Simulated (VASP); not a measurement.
# LiPb (R-3m) in VASP: notebook, part 2 of 2

VASP 6.6.1. The steps go on from the part before.

## Step 3: Single point, PBEsol (strain -0.0150 x Voigt [0, 0, 1, 0, 0, 0])

The input, INCAR:

```
SYSTEM = LiPb
PREC     = Accurate       ! precision mode
ENCUT    = 520            ! plane-wave cutoff, eV
EDIFF    = 1E-6           ! SCF threshold, eV
ISMEAR   = 0              ! smearing method
SIGMA    = 0.15           ! smearing width, eV
LREAL    = .FALSE.        ! projectors in reciprocal space
LASPH    = .TRUE.         ! aspherical terms in the spheres
NELM     = 100            ! most SCF steps
ALGO     = Normal         ! electronic algorithm
ISIF     = 2              ! what is computed and relaxed
LWAVE    = .FALSE.        ! write WAVECAR
LCHARG   = .FALSE.        ! write CHGCAR
GGA      = PS             ! functional
NBANDS   = 16             ! bands
```

The input, KPOINTS:

```
regular mesh
0
G
  12 12 12
  0 0 0
```

The input, POSCAR:

```
LiPb
1.0
    2.4935002839      1.4396230601      2.0317299500
   -2.4935002839      1.4396230601      2.0317299500
    0.0000000000     -2.8792461203      2.0317299500
Li Pb
1 1
Direct
    0.5000000000      0.5000000000      0.5000000000
    0.0000000000      0.0000000000      0.0000000000
```

Potentials or basis: VASP PAW PBE potentials, release 64 (Li_sv, Pb_d).

Command:

```bash
$ cat potpaw_PBE.64/Li_sv/POTCAR potpaw_PBE.64/Pb_d/POTCAR > POTCAR
$ mpirun -np 1 vasp_std > vasp.out
```

OUTCAR:

```text
SYSTEM = LiPb
   PREC = Accurate
   ENCUT = 520
   EDIFF = 1E-6
   ISMEAR = 0
   LREAL = .FALSE.
   LASPH = .TRUE.
   NELM = 100
   ISIF = 2
   GGA = PS

 ion  position               nearest neighbor table
   1  0.500  0.500  0.500-   2 3.05   2 3.05   2 3.05   2 3.05   2 3.05   2 3.05   2 3.05   2 3.05

   2  0.000  0.000  0.000-   1 3.05   1 3.05   1 3.05   1 3.05   1 3.05   1 3.05   1 3.05   1 3.05

  LATTYP: Found a trigonal (rhomboedric) cell.
 ALAT       =     3.5239161186
 COS(alpha) =    -0.0013772380

  Lattice vectors:

 A1 = (   2.4935002839,   1.4396230601,   2.0317299500)
 A2 = (  -2.4935002839,   1.4396230601,   2.0317299500)
 A3 = (   0.0000000000,  -2.8792461203,   2.0317299500)

Analysis of symmetry for initial positions (statically):
=====================================================================
 Subroutine PRICEL returns:
 Original cell was already a primitive cell.

 Routine SETGRP: Setting up the symmetry group for a
 trigonal (rhombohedral) supercell.

 Subroutine GETGRP returns: Found 12 space group operations
 (whereof 12 operations were pure point group operations)
 out of a pool of 12 trial point group operations.

The static configuration has the point symmetry D_3d.

Analysis of symmetry for dynamics (positions and initial velocities):
=====================================================================
 Subroutine PRICEL returns:
 Original cell was already a primitive cell.

 Routine SETGRP: Setting up the symmetry group for a
 trigonal (rhombohedral) supercell.

 Subroutine GETGRP returns: Found 12 space group operations
 (whereof 12 operations were pure point group operations)
 out of a pool of 12 trial point group operations.

The dynamic configuration has the point symmetry D_3d.

 Subroutine INISYM returns: Found 12 space group operations
 (whereof 12 operations are pure point group operations),
 and found     1 'primitive' translations

----------------------------------------------------------------------------------------

                                     Primitive cell

  volume of cell :      43.7598

  direct lattice vectors                    reciprocal lattice vectors
     2.493500284  1.439623060  2.031729950     0.200521333  0.115771045  0.164063799
    -2.493500284  1.439623060  2.031729950    -0.200521333  0.115771045  0.164063799
     0.000000000 -2.879246120  2.031729950     0.000000000 -0.231542091  0.164063799

  length of vectors
     3.523916119  3.523916119  3.523916119     0.283775739  0.283775739  0.283775739

  position of ions in fractional coordinates (direct lattice)
     0.500000000  0.500000000  0.500000000
     0.000000000  0.000000000  0.000000000

  ion indices of the primitive-cell ions
   primitive index   ion index
                 1           1
                 2           2

----------------------------------------------------------------------------------------

 KPOINTS: regular mesh

Automatic generation of k-mesh.
 Grid dimensions read from file:
 generate k-points for:   12   12   12

 Generating k-lattice:

  Cartesian coordinates                     Fractional coordinates (reciprocal lattice)
     0.016710111  0.009647587  0.013671983     0.083333333  0.000000000  0.000000000
    -0.016710111  0.009647587  0.013671983     0.000000000  0.083333333  0.000000000
     0.000000000 -0.019295174  0.013671983    -0.000000000 -0.000000000  0.083333333

  Length of vectors
     0.023647978  0.023647978  0.023647978

  Shift w.r.t. Gamma in fractional coordinates (k-lattice)
     0.000000000  0.000000000  0.000000000

 Subroutine IBZKPT returns following result:
 ===========================================

 Found    189 irreducible k-points:

 Following reciprocal coordinates:
            Coordinates               Weight
  0.000000  0.000000  0.000000      1.000000
  0.083333  0.000000  0.000000      6.000000
  0.166667  0.000000  0.000000      6.000000
  0.250000  0.000000  0.000000      6.000000
  0.333333  0.000000  0.000000      6.000000
  0.416667  0.000000  0.000000      6.000000
[... 16 lines left out ...]
  0.500000  0.166667  0.000000     12.000000
 -0.416667  0.166667 -0.000000     12.000000
 [... further k-points ...]
   k-points           NKPTS =    189   k-points in BZ     NKDIM =    189   number of bands    NBANDS=     16
   number of dos      NEDOS =    301   number of ions     NIONS =      2
   total plane-waves  NPLWV =  21952
   dimension x,y,z NGX =    28 NGY =   28 NGZ =   28
   dimension x,y,z NGXF=    56 NGYF=   56 NGZF=   56
   ions per type =               1   1
   NGX,Y,Z   is equivalent  to a cutoff of  13.21, 13.21, 13.21 a.u.
   NGXF,Y,Z  is equivalent  to a cutoff of  26.42, 26.42, 26.42 a.u.
 SYSTEM =  LiPb
   PREC   = accura    normal or accurate (medium, high low for compatibility)
   ISTART =      0    job   : 0-new  1-cont  2-samecut
   ICHARG =      2    charge: 1-file 2-atom 10-const
   ISPIN  =      1    spin polarized calculation?
   LNONCOLLINEAR =      F non collinear calculations
   LSORBIT =      F    spin-orbit coupling
   LASPH  =      T    aspherical Exc in radial PAW
   ENCUT  =  520.0 eV  38.22 Ry    6.18 a.u.   6.55  6.55  6.55*2*pi/ulx,y,z
   NELM   =    100;   NELMIN=  2; NELMDL= -5     # of ELM steps
   EDIFF  = 0.1E-05   stopping-criterion for ELM
   LREAL  =      F    real-space projection
[... 7 lines left out ...]
   TEBEG  =    0.0;   TEEND  =   0.0 temperature during run
   PSTRESS=    0.0 pullay stress
   NELECT =      17.0000    total number of electrons
   NUPDOWN=      -1.0000    fix difference up-down
   EMIN   =  10.00;   EMAX   =-10.00  energy-range for DOS
   EFERMI =   0.00;   METHOD = LEGACY
   ISMEAR =     0;   SIGMA  =   0.15  broadening in eV -4-tet -1-fermi 0-gaus
   EFERMI_NEDOS =   21; number of points for ismear=-14 and -15
   IALGO  =     38    algorithm
   IMIX   =      4    mixing-type and parameters
     AMIX     =   0.40;   BMIX     =  1.00
     AMIX_MAG =   1.60;   BMIX_MAG =  1.00
  volume/ion in A,a.u.               =      21.88       147.65
  Fermi-wavevector in a.u.,A,eV,Ry     =   1.194536  2.257346 19.414381  1.426917
  Thomas-Fermi vector in A             =   2.330524
   LORBIT       =      0    0 simple, 1 ext, 2 COOP (PROOUT), +10 PAW based schemes
   GGA     = PS    functional components
   LHFCALC =     F    Hartree Fock is set to
   AEXX    =    0.0000 exact exchange contribution
   IVDW    =     0    specifies the selected vdW correction
   LEPSILON=     F    determine dielectric tensor
   LRPA    =     F    only Hartree local field effects (RPA)
 non-spin polarized calculation
 Gauss-broadening in eV      SIGMA  =   0.15
  energy-cutoff  :      520.00
  volume of cell :       43.76
 maximum number of plane-waves:      1208
 NGX is ok and might be reduce to    28
   NGX = 13   NGY = 13   NGZ = 13

 number of electron      17.0000015 magnetization

 Free energy of the ion-electron system (eV)
  ---------------------------------------------------
  ext. energy  EPLUGINS =         0.00000000
  ---------------------------------------------------
  free energy    TOTEN  =        -6.54897730 eV

  energy without entropy =       -6.53970447  energy(sigma->0) =       -6.54434088

 E-fermi :   5.5556     XC(G=0):  -9.6199

 val. band max:        5.5256463451   @ k =   0.1667   0.0000   0.0000
 cond. band min:       5.5571708498   @ k =   0.5000   0.2500   0.0000
 fundamental gap:      0.0315245047
 Fermi energy:         5.5556189172

 k-point     1 :       0.0000    0.0000    0.0000
  band No.  band energies     occupation
      1     -40.4642      2.00000
      2     -11.3007      2.00000
      3     -11.3007      2.00000
      4     -11.0446      2.00000
      5     -11.0442      2.00000
      6     -11.0442      2.00000
[... 8 lines left out ...]
     15      18.3734      0.00000
     16      18.4141      0.00000
[... 419 lines left out ...]
 k-point    24 :      -0.4167    0.1667   -0.0000
  band No.  band energies     occupation
      1     -40.4626      2.00000
      2     -11.2477      2.00000
      3     -11.1462      2.00000
      4     -11.1172      2.00000
      5     -11.0632      2.00000
      6     -11.0571      2.00000
[... 8 lines left out ...]
     15      16.3125      0.00000
     16      17.7883      0.00000

 [... further k-points ...]

------------------------ aborting loop because EDIFF is reached ----------------------------------------

  FORCE on cell =-STRESS in cart. coord.  units (eV):
  Direction    XX          YY          ZZ          XY          YZ          ZX
  --------------------------------------------------------------------------------------
  -------------------------------------------------------------------------------------
  Total       -0.1021636     -0.1021636     -0.0796990      0.0000000      0.0000000      0.0000000
  in kB       -3.7405157     -3.7405157     -2.9180180      0.0000000      0.0000000      0.0000000
  external PRESSURE =      -3.4663498 kB  Pullay stress =       0.0000000 kB

 VOLUME and BASIS-vectors are now :
 -----------------------------------------------------------------------------
  energy-cutoff  :      520.00
  volume of cell :       43.76
      direct lattice vectors                 reciprocal lattice vectors
     2.493500284  1.439623060  2.031729950     0.200521333  0.115771045  0.164063799
    -2.493500284  1.439623060  2.031729950    -0.200521333  0.115771045  0.164063799
     0.000000000 -2.879246120  2.031729950     0.000000000 -0.231542091  0.164063799

 POSITION                                       TOTAL-FORCE (eV/Angst)
 -----------------------------------------------------------------------------------
      0.00000     -0.00000      3.04759         0.000000      0.000000      0.000000
      0.00000      0.00000      0.00000        -0.000000     -0.000000     -0.000000
 -----------------------------------------------------------------------------------
    total drift:                               -0.000000     -0.000000      0.000000

  FREE ENERGIE OF THE ION-ELECTRON SYSTEM (eV)
  ---------------------------------------------------
  free  energy   TOTEN  =        -6.5489772984 eV

  energy  without entropy=       -6.5397044700  energy(sigma->0) =       -6.54434088
```

Wall time 59 s (1 thread of AMD EPYC 9R45 (Zen 5), shared host); peak memory 0.22 GiB.

Results:

```
Free energy            : -6.5490 eV
Band gap on the k mesh : zero (an odd number of electrons rules out a gap without spin polarisation)
```

Caveat: the cell differs from its parent crystal (strain -0.0150 x Voigt [0, 0, 1, 0, 0, 0]); the cutoff is under 1.25 times the usual one of these potentials, so pressure, stress and relaxed cells hold a basis-set (Pulay) error; the PAW data sets were made with another functional, which shifts forces and pressure a little; spin-orbit coupling is left out, which moves the levels of the heavy elements.

## Step 4: Single point, PBEsol (strain -0.0100 x Voigt [0, 0, 1, 0, 0, 0])

The input, INCAR:

```
PREC = Accurate ; ENCUT = 520
EDIFF = 1E-6 ; ISMEAR = 0
SIGMA = 0.15 ; LREAL = F
LASPH = T ; NELM = 80
ALGO = Normal ; ISIF = 2
LWAVE = F ; LCHARG = T
GGA = PS ; LELF = T
LVHAR = T ; NBANDS = 16
```

The input, KPOINTS:

```
Automatic mesh
0
Gamma
  12 12 12
```

The input, POSCAR:

```
LiPb
1.0
    2.4935002839      1.4396230601      2.0420433000
   -2.4935002839      1.4396230601      2.0420433000
    0.0000000000     -2.8792461203      2.0420433000
Li Pb
1 1
Direct
    0.5000000000      0.5000000000      0.5000000000
    0.0000000000      0.0000000000      0.0000000000
```

Potentials or basis: VASP PAW PBE potentials, release 64 (Li_sv, Pb_d).

Command:

```bash
$ cat potpaw_PBE.64/Li_sv/POTCAR potpaw_PBE.64/Pb_d/POTCAR > POTCAR
$ mpirun -np 1 vasp_std > vasp.out
```

OUTCAR:

```text
PREC = Accurate
   ENCUT = 520
   EDIFF = 1E-6
   ISMEAR = 0
   LREAL = F
   LASPH = T
   NELM = 80
   ISIF = 2
   GGA = PS

 ion  position               nearest neighbor table
   1  0.500  0.500  0.500-   2 3.05   2 3.05   2 3.05   2 3.05   2 3.05   2 3.05   2 3.06   2 3.06

   2  0.000  0.000  0.000-   1 3.05   1 3.05   1 3.05   1 3.05   1 3.05   1 3.05   1 3.06   1 3.06

  LATTYP: Found a trigonal (rhomboedric) cell.
 ALAT       =     3.5298723858
 COS(alpha) =     0.0019993363

  Lattice vectors:

 A1 = (   2.4935002839,   1.4396230601,   2.0420433000)
 A2 = (  -2.4935002839,   1.4396230601,   2.0420433000)
 A3 = (   0.0000000000,  -2.8792461203,   2.0420433000)

Analysis of symmetry for initial positions (statically):
=====================================================================
 Subroutine PRICEL returns:
 Original cell was already a primitive cell.

 Routine SETGRP: Setting up the symmetry group for a
 trigonal (rhombohedral) supercell.

 Subroutine GETGRP returns: Found 12 space group operations
 (whereof 12 operations were pure point group operations)
 out of a pool of 12 trial point group operations.

The static configuration has the point symmetry D_3d.

Analysis of symmetry for dynamics (positions and initial velocities):
=====================================================================
 Subroutine PRICEL returns:
 Original cell was already a primitive cell.

 Routine SETGRP: Setting up the symmetry group for a
 trigonal (rhombohedral) supercell.

 Subroutine GETGRP returns: Found 12 space group operations
 (whereof 12 operations were pure point group operations)
 out of a pool of 12 trial point group operations.

The dynamic configuration has the point symmetry D_3d.

 Subroutine INISYM returns: Found 12 space group operations
 (whereof 12 operations are pure point group operations),
 and found     1 'primitive' translations

[... 112 lines left out ...]
   IMIX   =      4    mixing-type and parameters
     AMIX     =   0.40;   BMIX     =  1.00
     AMIX_MAG =   1.60;   BMIX_MAG =  1.00
  volume/ion in A,a.u.               =      21.99       148.40
  Fermi-wavevector in a.u.,A,eV,Ry     =   1.192522  2.253539 19.348958  1.422108
  Thomas-Fermi vector in A             =   2.328558
   LORBIT       =      0    0 simple, 1 ext, 2 COOP (PROOUT), +10 PAW based schemes
   GGA     = PS    functional components
   LHFCALC =     F    Hartree Fock is set to
   AEXX    =    0.0000 exact exchange contribution
   IVDW    =     0    specifies the selected vdW correction
   LEPSILON=     F    determine dielectric tensor
   LRPA    =     F    only Hartree local field effects (RPA)
 non-spin polarized calculation
 Gauss-broadening in eV      SIGMA  =   0.15
  energy-cutoff  :      520.00
  volume of cell :       43.98
 maximum number of plane-waves:      1208
 NGX is ok and might be reduce to    28
   NGX = 13   NGY = 13   NGZ = 13

 number of electron      17.0000015 magnetization

 Free energy of the ion-electron system (eV)
  ---------------------------------------------------
  ext. energy  EPLUGINS =         0.00000000
  ---------------------------------------------------
  free energy    TOTEN  =        -6.54851527 eV

  energy without entropy =       -6.53919288  energy(sigma->0) =       -6.54385407

 E-fermi :   5.5081     XC(G=0):  -9.5983

 val. band max:        5.4797758624   @ k =   0.1667  -0.0000   0.0000
 cond. band min:       5.5090630724   @ k =   0.5000   0.2500   0.0000
 fundamental gap:      0.0292872100
 Fermi energy:         5.5080744261

 k-point     1 :       0.0000    0.0000    0.0000
  band No.  band energies     occupation
      1     -40.5128      2.00000
      2     -11.3410      2.00000
      3     -11.3410      2.00000
      4     -11.0890      2.00000
      5     -11.0890      2.00000
      6     -11.0885      2.00000
[... 433 lines left out ...]
      3     -11.1889      2.00000
      4     -11.1604      2.00000
      5     -11.1069      2.00000
      6     -11.1014      2.00000
[... 8 lines left out ...]
     15      16.2657      0.00000
     16      17.6634      0.00000

 [... further k-points ...]

------------------------ aborting loop because EDIFF is reached ----------------------------------------

  FORCE on cell =-STRESS in cart. coord.  units (eV):
  Direction    XX          YY          ZZ          XY          YZ          ZX
  --------------------------------------------------------------------------------------
  -------------------------------------------------------------------------------------
  Total       -0.1327801     -0.1327801     -0.1644808      0.0000000      0.0000000      0.0000000
  in kB       -4.8369240     -4.8369240     -5.9917185      0.0000000      0.0000000      0.0000000
  external PRESSURE =      -5.2218555 kB  Pullay stress =       0.0000000 kB

 VOLUME and BASIS-vectors are now :
 -----------------------------------------------------------------------------
  energy-cutoff  :      520.00
  volume of cell :       43.98
      direct lattice vectors                 reciprocal lattice vectors
     2.493500284  1.439623060  2.042043300     0.200521333  0.115771045  0.163235194
    -2.493500284  1.439623060  2.042043300    -0.200521333  0.115771045  0.163235194
     0.000000000 -2.879246120  2.042043300     0.000000000 -0.231542091  0.163235194

 POSITION                                       TOTAL-FORCE (eV/Angst)
 -----------------------------------------------------------------------------------
      0.00000     -0.00000      3.06306        -0.000000      0.000000      0.000000
      0.00000      0.00000      0.00000         0.000000     -0.000000     -0.000000
 -----------------------------------------------------------------------------------
    total drift:                               -0.000000     -0.000000      0.000000

  FREE ENERGIE OF THE ION-ELECTRON SYSTEM (eV)
  ---------------------------------------------------
  free  energy   TOTEN  =        -6.5485152709 eV

  energy  without entropy=       -6.5391928790  energy(sigma->0) =       -6.54385407
```

stdout:

```text
POSCAR found type information on POSCAR LiPb
 POSCAR found :  2 types and       2 ions
 scaLAPACK will be used
 -----------------------------------------------------------------------------
|                                                                             |
|                                                                             |
|     You enforced a specific xc type in the INCAR file but a different       |
|     I HOPE YOU KNOW WHAT YOU ARE DOING!                                     |
|                                                                             |
 -----------------------------------------------------------------------------

 LDA part: xc-table for (Slater+PW92), standard interpolation
 POSCAR, INCAR and KPOINTS ok, starting setup
 FFT: planning ... GRIDC
 FFT: planning ... GRID_SOFT
 FFT: planning ... GRID
 WAVECAR not read
 entering main loop
```

Run time: 63 s. Hardware: 1 thread of AMD EPYC 9R45 (Zen 5), shared host; peak memory 0.22 GiB.

What came out:

- Free energy: -6.5485 eV
- Band gap on the k mesh: zero (an odd number of electrons rules out a gap without spin polarisation)

Caveat: the cell differs from its parent crystal (strain -0.0100 x Voigt [0, 0, 1, 0, 0, 0]); the cutoff is under 1.25 times the usual one of these potentials, so pressure, stress and relaxed cells hold a basis-set (Pulay) error; the PAW data sets were made with another functional, which shifts forces and pressure a little; spin-orbit coupling is left out, which moves the levels of the heavy elements.

## Step 5: Overview

```tsv
cell	gap on the mesh (eV)
a = 3.518 Å, angles 90.3°, 2 atoms	none
a = 3.524 Å, angles 90.1°, 2 atoms	none
a = 3.530 Å, angles 89.9°, 2 atoms	none
```

Alike in all rows: task single point; level PBEsol; potentials or basis VASP PAW PBE potentials, release 64 (Li_sv, Pb_d); no spin polarisation; k mesh 12 × 12 × 12; cutoff (eV) 520; smearing gaussian 0.15 eV.

Caveats: the cutoff is under 1.25 times the usual one of these potentials, so pressure, stress and relaxed cells hold a basis-set (Pulay) error; the PAW data sets were made with another functional, which shifts forces and pressure a little; spin-orbit coupling is left out, which moves the levels of the heavy elements.

Total energies depend on the potentials used, so only differences within one code and one set of settings carry meaning.
